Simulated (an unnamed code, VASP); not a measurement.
# TaSe2: VASP beside the unnamed code, part 2 of 3

Aim: how closely do two programs agree when they are given the same cell, functional and k mesh?  The structure shown is the end of the VASP relaxation below.

VASP 6.6.1 and the unnamed code.

So far: Starting point; VASP: relaxation, LDA.

### Step 3. The unnamed code: single point, LDA

Level of this step: the unnamed code beside VASP: Kohn-Sham DFT, plane waves, LDA (unnamed code).

The unnamed code runs on its default PAW (the set named soft_2) files.

The same cell, functional (in two slightly different forms), mesh and smearing now go to the unnamed code, which takes its cutoff from its data sets.

input.yaml

```yaml
crystal:
  lattice:
    - [3.44035394, 0.0, 0.0]
    - [1.73947648, 2.96820768, 0.0]
    - [0.0, 0.0, 18.32838834]
  atoms:
    - { symbol: Se, position: [0.83354191, 0.83354191, 0.58996086], spin: 0.6 }
    - { symbol: Se, position: [0.83354191, 0.83354191, 0.41003914], spin: 0.6 }
    - { symbol: Ta, position: [0.50091617, 0.50091617, 0.5], spin: 0.6 }
hamiltonian:
  xc: lda
  pseudopotentials: { kind: paw }
magnetization:
  spin_polarized: true
kpoints:
  mp_grid: { grid: [8, 8, 1] }
scf:
  occupations: { method: gaussian, width: 0.05 }
  n_extra_bands: 6
efield:
  axis: 3
  dipole_correction: true
  ramp_width: 0.04
output:
  forces: true
  eigenvalues: true
```

Started as:

```bash
> dft run input.yaml --threads 2 --pin off --max-ram 4608MiB --backend cpu --events-out ev --progress --plain --runs-dir out
```

Numbers of over 12 decimals in the logs are rounded to 6 here.

The program printed:

```text
scf.n_extra_bands = 6 over 23 filled bands (N_el = 45.0): the run solves 29 bands
Engine: dft, aarch64-unknown-linux-gnu
Pseudopotentials: kind: paw
Pseudopotential: Se, paw, valence charge 16, recommended cutoff 420 eV (normal), Se.paw
Pseudopotential: Ta, paw, valence charge 13, recommended cutoff 420 eV (normal), Ta.paw
Functional definition: SPW92
  exchange = slater_x
  correlation = pw_c
Crystal: 3 atoms, lattice volume = 187.164 Å³
Basis set: ecut = 420 eV, 3637 PW (Γ)
Bands: 29, of which v1, the nominal top of the filled ones, is band 23 counted from 1 (22 counted from 0)
Symmetry: 2 space group operations
k-points: 21 of 64 (time reversal used)
Non-local potential: Se, projectors of the file, l = 0: 2, l = 1: 2, l = 2: 3, l = 3: 1
Non-local potential: Ta, projectors of the file, l = 0: 3, l = 1: 2, l = 2: 2, l = 3: 1
PAW form: soft (Blöchl's): semilocal exchange-correlation on the pseudo side does not see the compensation charge
PAW frozen core: Se, regenerated for the run's functional, and the local potential with it (the file was generated under x = pbe(κ = 0.804, μ = 0.219515), c = pbe(β = 0.066725))
PAW frozen core: Ta, regenerated for the run's functional, and the local potential with it (the file was generated under x = pbe(κ = 0.804, μ = 0.219515), c = pbe(β = 0.066725))
PAW one-centre angular grid: Se, 590 points (default); XC on 64 Gauss nodes
PAW one-centre angular grid: Ta, 590 points (default); XC on 64 Gauss nodes
Initial density: superposition of atomic densities (neutral atoms: chi_scale 0, normalization atom)
Starting moments: Σ|m| = 1.8 μB on 3 of 3 sites
Initial wavefunctions: pseudopotential atomic-orbital guess
Functional: x = slater, c = lda
iter 1 solved again at ethr=2.85e-3 eV; its pass at ethr=3.10e-3 eV (dr2=1.28e0 eV) is discarded
SCF iter   1: F=—  HF=-20450.483166 eV  |F-HF|=—  |Δ(HF+E_count)|=         —  Δρ=1.41e-2 (↑1.16e-2 ↓1.41e-2)  dr2=1.31e0  dr2_m=1.34e-1  M=0.283 μB ∫|m|=0.291 μB  β_m=0.36  ethr=2.85e-3  p=0.000 e·Å  D=4.86e-14 V/Å  ΔV_dip=-0.00 eV  dr2_dipole=1.07e-11  V_vac-E_F(+/−)=6.30/6.30 eV  ⟨swp⟩=1.0  Hψ=7485  notcnv=0
Mixer restart at iter 1: flushing history
efield: sawtooth ramp at fractional position 0.9800 (placed from the atoms, in the widest stretch of the axis that holds none; the zero of the levels goes with the place), width 0.0400; the density the first Hamiltonian is built on has a dipole p = 0.000 e·Å; the dipole correction subtracts the counter field D = 4.86e-14 V/Å, which shifts the + side's vacuum level by -0.00 eV against the − side's; the planar-averaged density in the ramp window peaks in size at 2.0e-5 e/Å³
preconditioner: auto → LDOS  [metal: Δε(μ)=0.019 eV  Ē_g=9.552 eV  σ=0.050 eV  W_gap=0.21  n_scr=30 (ndim 8)  ℏωp=11.2 eV  f_vac=0.628  D(μ)=2.72/eV (n_scr^D=8)]
spin=Collinear: LDOS preconditioning applied to the charge; magnetization (m = ρ↑ − ρ↓) channel mixes plain (no charge-response kernel on spin).
SCF iter   2: F=—  HF=-20450.878267 eV  |F-HF|=—  |Δ(HF+E_count)|=   3.95e-1  Δρ=8.93e-3 (↑7.96e-3 ↓8.93e-3)  dr2=3.30e-1  dr2_m=6.28e-2  M=0.216 μB ∫|m|=0.222 μB  β_m=0.37  ethr=2.85e-3  p=0.000 e·Å  D=4.35e-6 V/Å  ΔV_dip=-0.00 eV  dr2_dipole=2.84e-10  V_vac-E_F(+/−)=5.80/5.80 eV  ⟨swp⟩=2.5  Hψ=1717  notcnv=0  κ⁻¹=1.0e0(r=1)
preconditioner: auto → Resta (q_TF=auto, 2.151 Å⁻¹)  ε∞=2.4  [insulator: Δε(μ)=0.063 eV  Ē_g=9.414 eV  σ=0.050 eV  W_gap=0.58  n_scr=30 (ndim 8)  ℏωp=11.2 eV  f_vac=0.632  D(μ)=1.96/eV (n_scr^D=8)  ε∞_Penn≈2.4  vacuum switching on, ρ_ref=6.4e-3 e/Å³]
spin=Collinear: Resta preconditioning applied to the charge; magnetization (m = ρ↑ − ρ↓) channel mixes plain (no charge-response kernel on spin).
density mixer auto → broyden: gapped, with many states about μ (density of states about μ 0.96 of a free-electron gas's, 30 screened modes)
SCF iter   3: F=—  HF=-20451.335139 eV  |F-HF|=—  |Δ(HF+E_count)|=   4.57e-1  Δρ=3.75e-3 (↑3.75e-3 ↓3.52e-3)  dr2=3.69e-2  dr2_m=9.85e-3  M=0.136 μB ∫|m|=0.139 μB  β_m=0.30  ethr=7.33e-4  p=0.000 e·Å  D=2.49e-6 V/Å  ΔV_dip=-0.00 eV  dr2_dipole=4.16e-12  V_vac-E_F(+/−)=5.46/5.46 eV  ⟨swp⟩=3.7  Hψ=2006  notcnv=0  defer=8  κ⁻¹=8.5e-3(r=2)
SCF iter   4: F=—  HF=-20451.459379 eV  |F-HF|=—  |Δ(HF+E_count)|=   1.24e-1  Δρ=8.14e-4 (↑8.14e-4 ↓5.50e-4)  dr2=1.49e-3  dr2_m=3.43e-4  M=0.046 μB ∫|m|=0.048 μB  β_m=0.71  ethr=8.20e-5  p=0.000 e·Å  D=7.62e-7 V/Å  ΔV_dip=-0.00 eV  dr2_dipole=2.98e-10  V_vac-E_F(+/−)=5.68/5.68 eV  ⟨swp⟩=4.0  Hψ=2956  notcnv=0  defer=38  κ⁻¹=2.2e-4(r=3)
SCF iter   5: F=—  HF=-20451.459712 eV  |F-HF|=—  |Δ(HF+E_count)|=   3.33e-4  Δρ=3.96e-4 (↑3.96e-4 ↓3.62e-4)  dr2=2.47e-4  dr2_m=1.41e-4  M=0.003 μB ∫|m|=0.006 μB  β_m=0.30  ethr=3.32e-6  p=-0.000 e·Å  D=-4.70e-6 V/Å  ΔV_dip=0.00 eV  dr2_dipole=3.79e-10  V_vac-E_F(+/−)=5.69/5.69 eV  ⟨swp⟩=3.0  Hψ=2316  notcnv=0  defer=40  κ⁻¹=9.1e-5(r=4)
[...]
SCF iter  10: F=—  HF=-20451.459259 eV  |F-HF|=—  |Δ(HF+E_count)|=   7.44e-6  Δρ=2.86e-5 (↑2.86e-5 ↓2.72e-5)  dr2=2.69e-7  dr2_m=1.22e-6  M=-0.020 μB ∫|m|=0.020 μB  β_m=1.00  ethr=1.29e-9  p=0.000 e·Å  D=3.48e-7 V/Å  ΔV_dip=-0.00 eV  dr2_dipole=9.57e-12  V_vac-E_F(+/−)=5.67/5.67 eV  ⟨swp⟩=3.0  Hψ=2333  notcnv=0  defer=45  κ⁻¹=6.4e-8(r=8)
SCF iter  11: F=—  HF=-20451.459268 eV  |F-HF|=—  |Δ(HF+E_count)|=   9.27e-6  Δρ=9.70e-6 (↑8.91e-6 ↓9.70e-6)  dr2=1.57e-7  dr2_m=8.63e-8  M=-0.000 μB ∫|m|=0.001 μB  β_m=1.00  ethr=5.97e-10  p=-0.000 e·Å  D=-3.96e-7 V/Å  ΔV_dip=0.00 eV  dr2_dipole=3.98e-12  V_vac-E_F(+/−)=5.67/5.67 eV  ⟨swp⟩=3.8  Hψ=2753  notcnv=0  defer=45  κ⁻¹=3.5e-7(r=8)
SCF iter  12: F=—  HF=-20451.459265 eV  |F-HF|=—  |Δ(HF+E_count)|=   2.91e-6  Δρ=8.54e-6 (↑8.54e-6 ↓8.34e-6)  dr2=4.37e-8  dr2_m=1.08e-7  M=0.011 μB ∫|m|=0.011 μB  β_m=1.00  ethr=3.48e-10  p=0.000 e·Å  D=1.41e-7 V/Å  ΔV_dip=-0.00 eV  dr2_dipole=9.37e-13  V_vac-E_F(+/−)=5.67/5.67 eV  ⟨swp⟩=3.7  Hψ=2627  notcnv=0  defer=45  κ⁻¹=1.2e-5(r=8)
SCF iter  13: F=—  HF=-20451.459266 eV  |F-HF|=—  |Δ(HF+E_count)|=   8.84e-7  Δρ=2.25e-6 (↑1.97e-6 ↓2.25e-6)  dr2=6.14e-9  dr2_m=6.13e-9  M=0.005 μB ∫|m|=0.005 μB  β_m=1.00  ethr=9.70e-11  p=-0.000 e·Å  D=-2.53e-7 V/Å  ΔV_dip=0.00 eV  dr2_dipole=2.27e-12  V_vac-E_F(+/−)=5.67/5.67 eV  ⟨swp⟩=3.4  Hψ=2639  notcnv=0  defer=45  κ⁻¹=1.9e-5(r=8)
SCF iter  14: F=—  HF=-20451.459266 eV  |F-HF|=—  |Δ(HF+E_count)|=   1.13e-7  Δρ=2.05e-6 (↑1.83e-6 ↓2.05e-6)  dr2=2.42e-9  dr2_m=6.03e-9  M=0.003 μB ∫|m|=0.003 μB  β_m=1.00  ethr=1.36e-11  p=0.000 e·Å  D=8.53e-8 V/Å  ΔV_dip=-0.00 eV  dr2_dipole=2.99e-13  V_vac-E_F(+/−)=5.67/5.67 eV  ⟨swp⟩=3.0  Hψ=2473  notcnv=0  defer=45  κ⁻¹=5.6e-6(r=8)
SCF iter  15: F=—  HF=-20451.459266 eV  |F-HF|=—  |Δ(HF+E_count)|=   1.41e-7  Δρ=8.52e-7 (↑7.36e-7 ↓8.52e-7)  dr2=9.73e-10  dr2_m=9.28e-10  M=0.001 μB ∫|m|=0.001 μB  β_m=1.00  ethr=5.38e-12  p=-0.000 e·Å  D=-9.72e-8 V/Å  ΔV_dip=0.00 eV  dr2_dipole=3.38e-13  V_vac-E_F(+/−)=5.67/5.67 eV  ⟨swp⟩=4.0  Hψ=2873  notcnv=0  defer=45  κ⁻¹=5.2e-6(r=8)
SCF iter  16: F=—  HF=-20451.459266 eV  |F-HF|=—  |Δ(HF+E_count)|=   1.13e-8  Δρ=2.26e-7 (↑1.80e-7 ↓2.26e-7)  dr2=2.87e-10  dr2_m=1.27e-11  M=-0.000 μB ∫|m|=0.000 μB  β_m=1.00  ethr=2.16e-12  p=0.000 e·Å  D=6.07e-8 V/Å  ΔV_dip=-0.00 eV  dr2_dipole=1.47e-13  V_vac-E_F(+/−)=5.67/5.67 eV  ⟨swp⟩=3.8  Hψ=2678  notcnv=0  defer=45  κ⁻¹=5.5e-5(r=8)
SCF iter  17: F=-20451.459266 eV  HF=-20451.459266 eV  |F-HF|=3.17e-10  |Δ(HF+E_count)|=  7.75e-10  Δρ=1.80e-7 (↑1.64e-7 ↓1.80e-7)  dr2=4.32e-10  dr2_m=6.56e-12  M=0.000 μB ∫|m|=0.000 μB  ethr=1.00e-12  p=0.000 e·Å  D=3.32e-10 V/Å  ΔV_dip=-0.00 eV  dr2_dipole=2.72e-16  V_vac-E_F(+/−)=5.67/5.67 eV  ⟨swp⟩=6.9  Hψ=4482  notcnv=0
SCF 1 converged in 17 iterations: F = -20451.459266 eV  dr2 = 4.32e-10
  greatest PAW one-centre occupation: 1.000 electrons in one spin orbital (limit 2), on the Ta atom at site 2 (counted from 0), in its partial waves of l = 0
WARN: the starting moments were not kept: the SCF closed with an absolute magnetisation of 5.3e-5 μB, where they sum to 1.8 μB in size (3 sites). That is at most 0.1 of that sum. Measured as dr2_m measures the in/out step, that magnetisation stands 2.9e-10 eV from none, at or under the dr2_threshold of 1.0e-7 eV: it is no larger than a step whose dr2_m would equal this threshold. The system may hold no moment; this S [...]
this state was not tested for a lower state beside it, because the mixer in use, unlike msr1, does not test its closes by its own steps (another_mixer; see scf.mixing.algorithm and scf.lower_state_search)
SCF converged after 17 iterations
Magnetization: 0.0001 μB (22.5000 up, 22.5000 down)
Absolute magnetization: 0.0001 μB (∫|ρ↑−ρ↓|, with the PAW one-centre terms)
Spin contamination: 0.0000 ħ² per cell (⟨S²⟩ above its minimum at these occupations)
Per-site moments (μB) at R_I (Å): [(4.168346687501242e-6, 1.063172), (4.1701099348595495e-6, 1.063172), (2.0797079390699365e-5, 1.063172)]
Free energy (F): -20451.459266 eV
Harris-Foulkes:  -20451.459266 eV  (|F-HF|=3.17e-10)
Internal energy: -20451.454022 eV  (E = F + TS)
E sigma→0 (E₀):  -20451.456644 eV
Entropy (-TS):   -0.005244 eV (-1.748 meV/atom)
Fermi energy:    0.124133 eV
Dipole field:    D = -0.000000 V/Å  (p = -0.000000 e·Å, saw-weighted, corrected)
Work function:   Φ+ = 5.6701 eV   Φ− = 5.6701 eV
Levels:          The Fermi level and band energies are counted from a zero that moves with the ramp; work functions are not
--- Per-component energies (eV) ---
  E_band       = -1367.985558
  E_kinetic    = 606.384987
  E_local      = -33789.961840  (includes V_loc(G=0)·N_el)
  E_nonlocal   = -1158.392183
  E_hartree    = 16533.525258
  E_xc         = -424.926820
  E_vxc        = -402.228114  (∫ρ·V_xc dr)
  E_paw        = -11802.633788  (= ΣΔE_a)
  E_vpaw       = 309.161252  (= ΣTr[D̂ρ^β])
  E_aug_tail   = -0.001037  (compensation charges beyond the density's cutoff)
  E_efield     = 0.000000  (sawtooth field / dipole correction)
  E_vefield    = 0.000000  (∫n·V_field dr)
  E_ewald      = 9579.857774
  E_core_change = 4.693627  (= ΣΔE_core)
  E_smearing   = -0.005244  (= −TS)
  E_closure    = -0.000000  (closes the sum)
  Σ components = -20451.459266   (vs F -20451.459266, Δ=0.00e0)
--- Forces (eV/Å), atoms counted from 1 ---
  atom   1  Se     0.00329290     0.00188693    -0.03272528
  atom   2  Se     0.00329290     0.00188693     0.03272532
  atom   3  Ta    -0.00655486    -0.00375614     0.00000000
  max |Σ_I F_I| component: 3.09e-5 eV/Å
--- Band table (eV; the first three rows and the last of 42) ---
  k-point 0 ↑: bands = [... 19 lower, -1.3971, -0.7838, -0.7208, 0.8524, 3.4112, 3.4339, 3.5377, 3.6190, ... 2 higher]
  k-point 1 ↑: bands = [... 19 lower, -1.7152, -1.1164, -0.7080, 0.6844, 3.0444, 3.1672, 3.3597, 3.8314, ... 2 higher]
  k-point 2 ↑: bands = [... 19 lower, -1.7632, -1.2859, -1.0207, 0.0486, 2.8905, 3.0854, 3.4493, 4.5684, ... 2 higher]
  k-point 20 ↓: bands = [... 19 lower, -2.3636, -1.3545, -0.7007, -0.2311, 3.2912, 3.6230, 4.3099, 4.8156, ... 2 higher]
```

Elapsed: 18 s, on 2 threads of Arm Neoverse V1, shared host; peak memory 0.48 GiB; 34 s of CPU time.

### Step 4. Side by side

Known differences besides the PAW data sets themselves: the two LDA forms differ slightly; the data sets hold 45 valence electrons in the unnamed code (default PAW (the set named soft_2) files) and 17 in VASP; the cutoff is 420 eV in the unnamed code and 300 eV in VASP (PREC = Normal); the unnamed code makes its cores anew for this functional, VASP keeps those of its LDA data sets. Total energies have different zeros and are not compared.

At this near-relaxed geometry the largest component of a force difference is 35 meV/Å.

### Step 5. What moves the difference

The difference is large enough to ask for its cause, so further runs change the set-up of one program at a time, as the table lists.

```
                                                           run  r.m.s. force difference (meV/Å)
                                                      as above                               17
cores kept as stored, as VASP does, whose cores stay as stored                               13
                      unnamed's larger PAW set (cutoff 640 eV)                               13
                   norm-conserving potentials (cutoff 1170 eV)                               46
```

Wall times of the further runs, in the table's order: the unnamed code 21 s, the unnamed code 40 s and the unnamed code 88 s, on 2 threads of Arm Neoverse V1, shared host.

### Step 6. The unnamed code: band structure, LDA

Levels along a path test the potential and the projectors away from the mesh points.

input.yaml

```yaml
crystal:
  lattice:
    - [3.440353943, 0.0, 0.0]
    - [1.739476475, 2.968207682, 0.0]
    - [0.0, 0.0, 18.32838834]
  atoms:
    - { symbol: Se, position: [0.8335419147, 0.8335419147, 0.58996086], spin: 0.6 }
    - { symbol: Se, position: [0.8335419147, 0.8335419147, 0.41003914], spin: 0.6 }
    - { symbol: Ta, position: [0.5009161706, 0.5009161706, 0.5], spin: 0.6 }
hamiltonian:
  xc: lda
  pseudopotentials: { kind: paw }
magnetization:
  spin_polarized: true
kpoints:
  mp_grid: { grid: [8, 8, 1] }
  band_path:
    path:
      - [0.0, 0.0, 0.0]
      - [0.02555, -0.02555, 0.0]
      - [0.07664, -0.07664, 0.0]
      - [0.12773, -0.12773, 0.0]
      - [0.17882, -0.17882, 0.0]
      - [0.22991, -0.22991, 0.0]
      - [0.281, -0.281, 0.0]
      - [0.33209, -0.33209, 0.0]
      - [0.35792, -0.281, 0.0]
      - [0.40959, -0.17882, 0.0]
      - [0.43542, -0.12773, 0.0]
      - [0.48708, -0.02555, 0.0]
      - [0.53875, 0.07664, 0.0]
      - [0.59041, 0.17882, 0.0]
      - [0.64208, 0.281, 0.0]
      - [0.66791, 0.33209, 0.0]
      - [0.64208, 0.35792, 0.0]
      - [0.61624, 0.38376, 0.0]
      - [0.59041, 0.40959, 0.0]
      - [0.56458, 0.43542, 0.0]
      - [0.55166, 0.44834, 0.0]
      - [0.52583, 0.47417, 0.0]
      - [0.5, 0.5, 0.0]
      - [0.46154, 0.46154, 0.0]
      - [0.38462, 0.38462, 0.0]
      - [0.30769, 0.30769, 0.0]
      - [0.23077, 0.23077, 0.0]
      - [0.15385, 0.15385, 0.0]
      - [0.07692, 0.07692, 0.0]
      - [0.0, 0.0, 0.0]
    npoints: 1
scf:
  occupations: { method: gaussian, width: 0.05 }
  n_extra_bands: 9
efield:
  axis: 3
  dipole_correction: true
  ramp_width: 0.04
output:
  forces: true
  eigenvalues: true
```

The program printed:

```text
[...]
Crystal: 3 atoms, lattice volume = 187.164 Å³
Basis set: ecut = 420 eV, 3637 PW (Γ)
Bands: 32, of which v1, the nominal top of the filled ones, is band 23 counted from 1 (22 counted from 0)
Symmetry: 2 space group operations
k-points: 21 of 64 (time reversal used)
[...]
k-point 1 ↑: bands = [... 19 lower, -1.7151, -1.1164, -0.7080, 0.6844, 3.0445, 3.1672, 3.3598, 3.8314, ... 5 higher]
  k-point 2 ↑: bands = [... 19 lower, -1.7632, -1.2859, -1.0206, 0.0487, 2.8905, 3.0854, 3.4493, 4.5684, ... 5 higher]
  k-point 20 ↓: bands = [... 19 lower, -2.3636, -1.3545, -0.7007, -0.2312, 3.2911, 3.6229, 4.3099, 4.8156, ... 5 higher]
[key lines of the parts left out:]
SCF converged after 21 iterations
Magnetization: -0.0001 μB (22.4999 up, 22.5001 down)
Free energy (F): -20451.459266 eV
Fermi energy:    0.124136 eV
Dipole field:    D = -0.000000 V/Å  (p = -0.000000 e·Å, saw-weighted, corrected)
Work function:   Φ+ = 5.6701 eV   Φ− = 5.6701 eV
```

It took 32 s on 2 threads; peak memory 0.51 GiB; 62 s of CPU time.

(Continued in part 3 of 3.)

[Lines on the potential files, build, host, timing and source positions are cut from VASP's logs without a mark.]

[Logs are printed without paths, hosts, clocks, repeated set-up lines and the standing remarks that a program may print on its own settings, such as how far it seeks lower states.]

[Hosts, paths, dates, database ids (printed as entryN), source tags and the programs' standing remarks are cut or masked in the printed files.]
